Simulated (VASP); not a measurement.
# Zr2Ni (I4/mcm) in VASP: single point with r2SCAN

Aim: the single point of Zr2Ni with r2SCAN.

All numbers are computed with VASP 6.6.1; they aren't measurements. Logs are shortened: lines on timing, memory, paths and dates and some standing lists are left out, and cuts for length are marked.

## 1. The cell of the first run

It takes space group I4/mcm (No. 140, tetragonal). The conventional cell has a = 6.470 Å, b = 6.470 Å, c = 5.244 Å, α = 90.00°, β = 90.00°, γ = 90.00°. Within 3.6 Å of Zr (site symmetry m2m) lie 4 Ni at 2.75 Å and 11 Zr at 3.01 to 3.42 Å. Within 3.5 Å of Ni (site symmetry 422) lie 2 Ni at 2.62 Å and 8 Zr at 2.75 Å.

## 2. Single point, r2SCAN

POSCAR reads:

```
Zr2Ni
1.0
   -3.2352096441      3.2352096441      2.6219678210
    3.2352096441     -3.2352096441      2.6219678210
    3.2352096441      3.2352096441     -2.6219678210
Zr Ni
4 2
Direct
    0.6642080442      0.1642080442      0.8284160883
    0.1642080442      0.3357919558      0.5000000000
    0.3357919558      0.8357919558      0.1715839117
    0.8357919558      0.6642080442      0.5000000000
    0.2500000000      0.2500000000      0.0000000000
    0.7500000000      0.7500000000      0.0000000000
```

INCAR.step1 reads:

```
SYSTEM = Zr2Ni
ALGO = Normal
EDIFF = 1E-4
ENCUT = 520
GGA = PE
ISMEAR = 0
LASPH = .TRUE.
LCHARG = .FALSE.
LREAL = .FALSE.
LWAVE = .TRUE.
NBANDS = 43
NELM = 80
PREC = Accurate
SIGMA = 0.1
```

INCAR.step2 reads:

```
SYSTEM = Zr2Ni
ALGO = Normal
EDIFF = 1E-6
ENCUT = 520
ISIF = 2
ISMEAR = 0
ISTART = 1
LASPH = .TRUE.
LCHARG = .FALSE.
LMIXTAU = .TRUE.
LREAL = .FALSE.
LWAVE = .FALSE.
METAGGA = R2SCAN
NBANDS = 43
NELM = 80
PREC = Accurate
SIGMA = 0.1
```

KPOINTS reads:

```
k-points
0
G
  10 10 10
  0 0 0
```

Potentials or basis: VASP PAW PBE potentials, release 64 (Zr_sv, Ni).

On the command line:

```
$ cat potpaw_PBE.64/Zr_sv/POTCAR potpaw_PBE.64/Ni/POTCAR > POTCAR
$ cp INCAR.step1 INCAR
$ mpirun -np 1 vasp_std > vasp.out
$ cp INCAR.step2 INCAR
$ mpirun -np 1 vasp_std > vasp.out
```

OUTCAR:

```text
SYSTEM = Zr2Ni
   EDIFF = 1E-6
   ENCUT = 520
   ISIF = 2
   ISMEAR = 0
   ISTART = 1
   LASPH = .TRUE.
   LREAL = .FALSE.
   METAGGA = R2SCAN
   NELM = 80
   PREC = Accurate

 ion  position               nearest neighbor table
   1  0.664  0.164  0.828-   5 2.75   6 2.75   5 2.75   6 2.75   3 3.01   3 3.06   3 3.06   4 3.37
                             2 3.37   2 3.37   4 3.37   4 3.42   2 3.42   2 3.42   4 3.42
   2  0.164  0.336  0.500-   6 2.75   5 2.75   5 2.75   6 2.75   4 3.01   4 3.06   4 3.06   3 3.37
                             1 3.37   1 3.37   3 3.37   1 3.42   3 3.42   1 3.42   3 3.42
   3  0.336  0.836  0.172-   5 2.75   6 2.75   5 2.75   6 2.75   1 3.01   1 3.06   1 3.06   2 3.37
                             4 3.37   4 3.37   2 3.37   4 3.42   2 3.42   4 3.42   2 3.42
   4  0.836  0.664  0.500-   5 2.75   6 2.75   6 2.75   5 2.75   2 3.01   2 3.06   2 3.06   3 3.37
                             1 3.37   1 3.37   3 3.37   1 3.42   3 3.42   3 3.42   1 3.42
   5  0.250  0.250  0.000-   6 2.62   6 2.62   4 2.75   2 2.75   4 2.75   2 2.75   1 2.75   3 2.75
                             3 2.75   1 2.75
   6  0.750  0.750  0.000-   5 2.62   5 2.62   2 2.75   4 2.75   2 2.75   4 2.75   3 2.75   1 2.75
                             1 2.75   3 2.75

  LATTYP: Found a body centered tetragonal cell.
 ALAT       =     6.4704192882
 C/A-ratio  =     0.8104475782

  Lattice vectors:

 A1 = (  -3.2352096441,   3.2352096441,   2.6219678210)
 A2 = (   3.2352096441,  -3.2352096441,   2.6219678210)
 A3 = (   3.2352096441,   3.2352096441,  -2.6219678210)

Analysis of symmetry for initial positions (statically):
=====================================================================
 Subroutine PRICEL returns:
 Original cell was already a primitive cell.

 Routine SETGRP: Setting up the symmetry group for a
 body centered tetragonal supercell.

 Subroutine GETGRP returns: Found 16 space group operations
 (whereof  8 operations were pure point group operations)
 out of a pool of 16 trial point group operations.

The static configuration has the point symmetry C_4h.
 The point group associated with its full space group is D_4h.

Analysis of symmetry for dynamics (positions and initial velocities):
=====================================================================
 Subroutine PRICEL returns:
 Original cell was already a primitive cell.

 Routine SETGRP: Setting up the symmetry group for a
 body centered tetragonal supercell.

 Subroutine GETGRP returns: Found 16 space group operations
 (whereof  8 operations were pure point group operations)
 out of a pool of 16 trial point group operations.

The dynamic configuration has the point symmetry C_4h.
 The point group associated with its full space group is D_4h.

 Subroutine INISYM returns: Found 16 space group operations
 (whereof  8 operations are pure point group operations),
 and found     1 'primitive' translations

----------------------------------------------------------------------------------------

                                     Primitive cell

  volume of cell :     109.7722

  direct lattice vectors                    reciprocal lattice vectors
    -3.235209644  3.235209644  2.621967821     0.000000000  0.154549490  0.190696467
     3.235209644 -3.235209644  2.621967821     0.154549490  0.000000000  0.190696467
     3.235209644  3.235209644 -2.621967821     0.154549490  0.154549490  0.000000000

  length of vectors
     5.273317565  5.273317565  5.273317565     0.245460154  0.245460154  0.218565985

  position of ions in fractional coordinates (direct lattice)
     0.664208044  0.164208044  0.828416088
     0.164208044  0.335791956  0.500000000
     0.335791956  0.835791956  0.171583912
     0.835791956  0.664208044  0.500000000
     0.250000000  0.250000000  0.000000000
     0.750000000  0.750000000  0.000000000

  ion indices of the primitive-cell ions
   primitive index   ion index
                 1           1
                 2           2
                 3           3
                 4           4
                 5           5
                 6           6

----------------------------------------------------------------------------------------

 KPOINTS: k-points

Automatic generation of k-mesh.
 Grid dimensions read from file:
 generate k-points for:   10   10   10

 Generating k-lattice:

  Cartesian coordinates                     Fractional coordinates (reciprocal lattice)
     0.000000000  0.015454949  0.019069647     0.100000000  0.000000000  0.000000000
     0.015454949  0.000000000  0.019069647     0.000000000  0.100000000  0.000000000
     0.015454949  0.015454949  0.000000000     0.000000000  0.000000000  0.100000000

  Length of vectors
     0.024546015  0.024546015  0.021856598

  Shift w.r.t. Gamma in fractional coordinates (k-lattice)
     0.000000000  0.000000000  0.000000000

 Subroutine IBZKPT returns following result:
 ===========================================

 Found    102 irreducible k-points:

 Following reciprocal coordinates:
            Coordinates               Weight
  0.000000  0.000000  0.000000      1.000000
  0.100000 -0.000000  0.000000      8.000000
  0.200000 -0.000000  0.000000      8.000000
  0.300000 -0.000000  0.000000      8.000000
  0.400000  0.000000  0.000000      8.000000
  0.500000  0.000000  0.000000      4.000000
[... 16 lines left out ...]
  0.300000  0.300000  0.000000      8.000000
  0.400000  0.300000  0.000000     16.000000
 [... further k-points ...]
   k-points           NKPTS =    102   k-points in BZ     NKDIM =    102   number of bands    NBANDS=     43
   number of dos      NEDOS =    301   number of ions     NIONS =      6
   total plane-waves  NPLWV =  64000
   dimension x,y,z NGX =    40 NGY =   40 NGZ =   40
   dimension x,y,z NGXF=    80 NGYF=   80 NGZF=   80
   ions per type =               4   2
   NGX,Y,Z   is equivalent  to a cutoff of  12.61, 12.61, 12.61 a.u.
   NGXF,Y,Z  is equivalent  to a cutoff of  25.22, 25.22, 25.22 a.u.
 SYSTEM =  Zr2Ni
   PREC   = accura    normal or accurate (medium, high low for compatibility)
   ISTART =      1    job   : 0-new  1-cont  2-samecut
   ICHARG =      0    charge: 1-file 2-atom 10-const
   ISPIN  =      1    spin polarized calculation?
   LNONCOLLINEAR =      F non collinear calculations
   LSORBIT =      F    spin-orbit coupling
   LASPH  =      T    aspherical Exc in radial PAW
   ENCUT  =  520.0 eV  38.22 Ry    6.18 a.u.   9.80  9.80  9.80*2*pi/ulx,y,z
   NELM   =     80;   NELMIN=  2; NELMDL=  0     # of ELM steps
   EDIFF  = 0.1E-05   stopping-criterion for ELM
   LREAL  =      F    real-space projection
   EDIFFG = 0.1E-04   stopping-criterion for IOM
   NSW    =      0    number of steps for IOM
   IBRION =     -1    ionic relax: 0-MD 1-quasi-New 2-CG
   NFREE  =      0    steps in history (QN), initial steepest desc. (CG)
   ISIF   =      2    stress and relaxation
   ISYM   =      2    0-nonsym 1-usesym 2-fastsym
   POTIM  = 0.5000    time-step for ionic-motion
   TEBEG  =    0.0;   TEEND  =   0.0 temperature during run
   PSTRESS=    0.0 pullay stress
   NELECT =      68.0000    total number of electrons
   NUPDOWN=      -1.0000    fix difference up-down
   EMIN   =  10.00;   EMAX   =-10.00  energy-range for DOS
   EFERMI =   0.00;   METHOD = LEGACY
   ISMEAR =     0;   SIGMA  =   0.10  broadening in eV -4-tet -1-fermi 0-gaus
   EFERMI_NEDOS =   21; number of points for ismear=-14 and -15
   IALGO  =     38    algorithm
   IMIX   =      4    mixing-type and parameters
     AMIX     =   0.40;   BMIX     =  1.00
     AMIX_MAG =   1.60;   BMIX_MAG =  1.00
  volume/ion in A,a.u.               =      18.30       123.46
  Fermi-wavevector in a.u.,A,eV,Ry     =   1.395555  2.637217 26.498363  1.947575
  Thomas-Fermi vector in A             =   2.518996
   LORBIT       =      0    0 simple, 1 ext, 2 COOP (PROOUT), +10 PAW based schemes
   METAGGA = R2SCAN    functional components
   LHFCALC =     F    Hartree Fock is set to
   AEXX    =    0.0000 exact exchange contribution
   IVDW    =     0    specifies the selected vdW correction
   LEPSILON=     F    determine dielectric tensor
   LRPA    =     F    only Hartree local field effects (RPA)
 non-spin polarized calculation
 Gauss-broadening in eV      SIGMA  =   0.10
  energy-cutoff  :      520.00
  volume of cell :      109.77
 maximum number of plane-waves:      2986
   NGX = 19   NGY = 19   NGZ = 19

 number of electron      68.0000027 magnetization

 Free energy of the ion-electron system (eV)
  ---------------------------------------------------
  ext. energy  EPLUGINS =         0.00000000
  ---------------------------------------------------
  free energy    TOTEN  =      -116.80043850 eV

  energy without entropy =     -116.77300810  energy(sigma->0) =     -116.78672330

 E-fermi :   9.3802     XC(G=0): -12.6845

 val. band max:        9.3767931562   @ k =   0.4000   0.4000   0.0000
 cond. band min:       9.3811817392   @ k =  -0.4000  -0.4000   0.3000
 fundamental gap:      0.0043885829
 Fermi energy:         9.3801853451

 k-point     1 :       0.0000    0.0000    0.0000
  band No.  band energies     occupation
      1     -40.8325      2.00000
      2     -40.7296      2.00000
      3     -40.6436      2.00000
      4     -40.6436      2.00000
      5     -18.4647      2.00000
      6     -18.3538      2.00000
[... 35 lines left out ...]
     42      11.8741      0.00000
     43      11.8741      0.00000

 k-point     2 :       0.1000   -0.0000    0.0000
  band No.  band energies     occupation
      1     -40.8274      2.00000
      2     -40.7291      2.00000
      3     -40.6467      2.00000
      4     -40.6462      2.00000
      5     -18.4813      2.00000
      6     -18.3878      2.00000
[... 35 lines left out ...]
     42      11.9503      0.00000
     43      12.0044      0.00000

 k-point     3 :       0.2000   -0.0000    0.0000
  band No.  band energies     occupation
      1     -40.8129      2.00000
      2     -40.7273      2.00000
      3     -40.6559      2.00000
      4     -40.6537      2.00000
      5     -18.5155      2.00000
      6     -18.4438      2.00000
[... 35 lines left out ...]
     42      12.2453      0.00000
     43      12.3683      0.00000

 k-point     4 :       0.3000   -0.0000    0.0000
  band No.  band energies     occupation
      1     -40.7910      2.00000
      2     -40.7250      2.00000
      3     -40.6697      2.00000
      4     -40.6643      2.00000
      5     -18.5436      2.00000
      6     -18.4936      2.00000
[... 863 lines left out ...]
     42      11.6907      0.00000
     43      11.7862      0.00000

 k-point    23 :       0.3000    0.3000    0.0000
  band No.  band energies     occupation
      1     -40.7452      2.00000
      2     -40.7272      2.00000
      3     -40.7003      2.00000
      4     -40.6777      2.00000
      5     -18.5879      2.00000
      6     -18.4097      2.00000
[... 35 lines left out ...]
     42      12.7689      0.00000
     43      13.3195      0.00000

 k-point    24 :       0.4000    0.3000    0.0000
  band No.  band energies     occupation
      1     -40.7624      2.00000
      2     -40.7171      2.00000
      3     -40.7046      2.00000
      4     -40.6661      2.00000
      5     -18.5669      2.00000
      6     -18.4031      2.00000
[... 35 lines left out ...]
     42      12.7955      0.00000
     43      12.9145      0.00000

 [... further k-points ...]
[... 5 lines left out ...]
  --------------------------------------------------------------------------------------
  -------------------------------------------------------------------------------------
  Total       -0.0067538     -0.0067538      0.0328834      0.0000000      0.0000000      0.0000000
  in kB       -0.0985753     -0.0985753      0.4799494      0.0000000      0.0000000      0.0000000
  external PRESSURE =       0.0942663 kB  Pullay stress =       0.0000000 kB

 VOLUME and BASIS-vectors are now :
 -----------------------------------------------------------------------------
  energy-cutoff  :      520.00
  volume of cell :      109.77
      direct lattice vectors                 reciprocal lattice vectors
    -3.235209644  3.235209644  2.621967821     0.000000000  0.154549490  0.190696467
     3.235209644 -3.235209644  2.621967821     0.154549490  0.000000000  0.190696467
     3.235209644  3.235209644 -2.621967821     0.154549490  0.154549490  0.000000000

 POSITION                                       TOTAL-FORCE (eV/Angst)
 -----------------------------------------------------------------------------------
      1.06249      4.29770      0.00000        -0.004967     -0.004967      0.000000
      2.17271      1.06249      0.00000         0.004967     -0.004967     -0.000000
      2.17271     -1.06249      2.62197         0.004967      0.004967      0.000000
      1.06249      2.17271      2.62197        -0.004967      0.004967     -0.000000
      0.00000      0.00000      1.31098         0.000000     -0.000000      0.000000
      0.00000      0.00000      3.93295         0.000000      0.000000      0.000000
 -----------------------------------------------------------------------------------
    total drift:                               -0.000000     -0.000000      0.000000

  FREE ENERGIE OF THE ION-ELECTRON SYSTEM (eV)
  ---------------------------------------------------
  free  energy   TOTEN  =      -116.8004384993 eV

  energy  without entropy=     -116.7730081046  energy(sigma->0) =     -116.78672330
```

Run time: 14 min. Hardware: 1 thread of Intel Xeon 6975P-C (Granite Rapids), shared host; peak memory 0.53 GiB.

What came out:

```yaml
Free_energy: -116.8004 eV
Pressure: 0.0 GPa
Largest_force: 0.007 eV/Å
Band_gap_on_the_k_mesh: zero (band 34 reaches 9.49 eV, above the bottom of band 35 at 9.26 eV)
```

Forces on the atoms (eV/Å):
```
Zr  -0.005 -0.005  0.000
Zr   0.005 -0.005  0.000
Zr   0.005  0.005  0.000
Zr  -0.005  0.005  0.000
Ni   0.000  0.000  0.000
Ni   0.000  0.000  0.000
```

Caveat: the PAW data sets were made with another functional, which shifts forces and pressure a little. Spin polarisation is off, so any magnetic state and its effect on volume and gap are missing.
